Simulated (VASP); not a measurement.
# LuAs: energy along a vibration (SMASS = -2)

LuAs, R3m (no. 160), 2 atoms in the cell. PBEsol, energy along a line of displacements; PAW potentials Lu, As (PBE set).

Mode: optical mode at Gamma along [111]; Step along the mode (Å): 0.01.

## Input

INCAR:
```
SYSTEM = LuAs
  ALGO = Normal
  EDIFF = 1E-8
  ENCUT = 390
  GGA = PS
  IBRION = 0
  ISMEAR = 0
  ISYM = 0
  KPAR = 2
  LASPH = .True.
  LCHARG = .False.
  LREAL = .False.
  LWAVE = .False.
  NELMIN = 4
  NSW = 9
  POTIM = 1
  PREC = Accurate
  SIGMA = 0.03
  SMASS = -2
```

KPOINTS:
```
Automatic mesh
0
Gamma
  7 7 7
  0 0 0
```

POSCAR:
```
LuAs
1.0
    0.0000000000      2.8381907470      2.8381907470
    2.8381907470      0.0000000000      2.8381907470
    2.8381907470      2.8381907470      0.0000000000
Lu As
1 1
Direct
    0.4987801998      0.4987801998      0.4987801998
    0.0028486386      0.0028486386      0.0028486386

    0.0017310129   0.0017310129   0.0017310129
   -0.0040424898  -0.0040424898  -0.0040424898
```

Commands:
```
cat potpaw_PBE.64/Lu/POTCAR potpaw_PBE.64/As/POTCAR > POTCAR
mpirun -np 2 vasp_std > vasp.out
```

## Result

- Harmonic frequency (THz, negative if unstable): 4.92
- Force constant (eV/Å²): 5.19
- Cubic term (eV/Å³): 0.0
- Quartic term (eV/Å⁴): 3

Energy along the mode:

| Displacement (Å) | Energy (meV) |
|---|---|
| -0.040 | 4.164 |
| -0.030 | 2.340 |
| -0.020 | 1.039 |
| -0.010 | 0.260 |
| 0.000 | 0.000 |
| 0.010 | 0.260 |
| 0.020 | 1.039 |
| 0.030 | 2.340 |
| 0.040 | 4.164 |

OSZICAR:
```
N       E                     dE             d eps       ncg     rms          rms(c)
DAV:   1     0.105273786328E+03    0.10527E+03   -0.11053E+04  8181   0.409E+03
DAV:   2    -0.238750672866E+01   -0.10766E+03   -0.10458E+03  6839   0.395E+02
DAV:   3    -0.129673601916E+02   -0.10580E+02   -0.10459E+02 10251   0.796E+01
DAV:   4    -0.133803947840E+02   -0.41303E+00   -0.40913E+00  9768   0.125E+01
DAV:   5    -0.133932727921E+02   -0.12878E-01   -0.12871E-01  9046   0.210E+00    0.606E+00
DAV:   6    -0.129990871481E+02    0.39419E+00   -0.11029E+00 12091   0.329E+01    0.309E+00
DAV:   7    -0.129630720731E+02    0.36015E-01   -0.35094E-01  9016   0.400E+00    0.102E+00
DAV:   8    -0.129588955889E+02    0.41765E-02   -0.33337E-02 10406   0.281E+00    0.156E-01
DAV:   9    -0.129589175788E+02   -0.21990E-04   -0.20855E-03 10776   0.777E-01    0.826E-02
DAV:  10    -0.129590323434E+02   -0.11476E-03   -0.44086E-04  8979   0.195E-01    0.272E-02
DAV:  11    -0.129590221371E+02    0.10206E-04   -0.75247E-05  9624   0.742E-02    0.462E-03
DAV:  12    -0.129590223086E+02   -0.17147E-06   -0.38961E-06  7528   0.150E-02    0.247E-03
[... left out ...]
      7 T=  2103. E= -.12690298E+02 F= -.12962146E+02 E0= -.12961911E+02  EK= 0.27185E+00 SP= 0.00E+00 SK= 0.00E+00
      8 T=  2103. E= -.12688997E+02 F= -.12960846E+02 E0= -.12960610E+02  EK= 0.27185E+00 SP= 0.00E+00 SK= 0.00E+00
[... last step whole ...]
       N       E                     dE             d eps       ncg     rms          rms(c)
DAV:   1    -0.129590215502E+02    0.18241E-02   -0.28125E-03  7299   0.948E-01    0.969E-05
DAV:   2    -0.129590221121E+02   -0.56193E-06   -0.46803E-07  7064   0.507E-03    0.423E-05
DAV:   3    -0.129590221135E+02   -0.13779E-08   -0.15577E-08  4708   0.722E-04    0.337E-05
DAV:   4    -0.129590221140E+02   -0.48658E-09   -0.10438E-09  3954   0.307E-04
      9 T=  2103. E= -.12687173E+02 F= -.12959022E+02 E0= -.12958786E+02  EK= 0.27185E+00 SP= 0.00E+00 SK= 0.00E+00
```

Limits: NELMIN = 4 forces that many electronic steps, so a loose EDIFF looks better here than it is.

VASP 6.6.1 took 135 s on 2 cores (Intel Xeon Platinum 8488C (Sapphire Rapids)), a shared host.
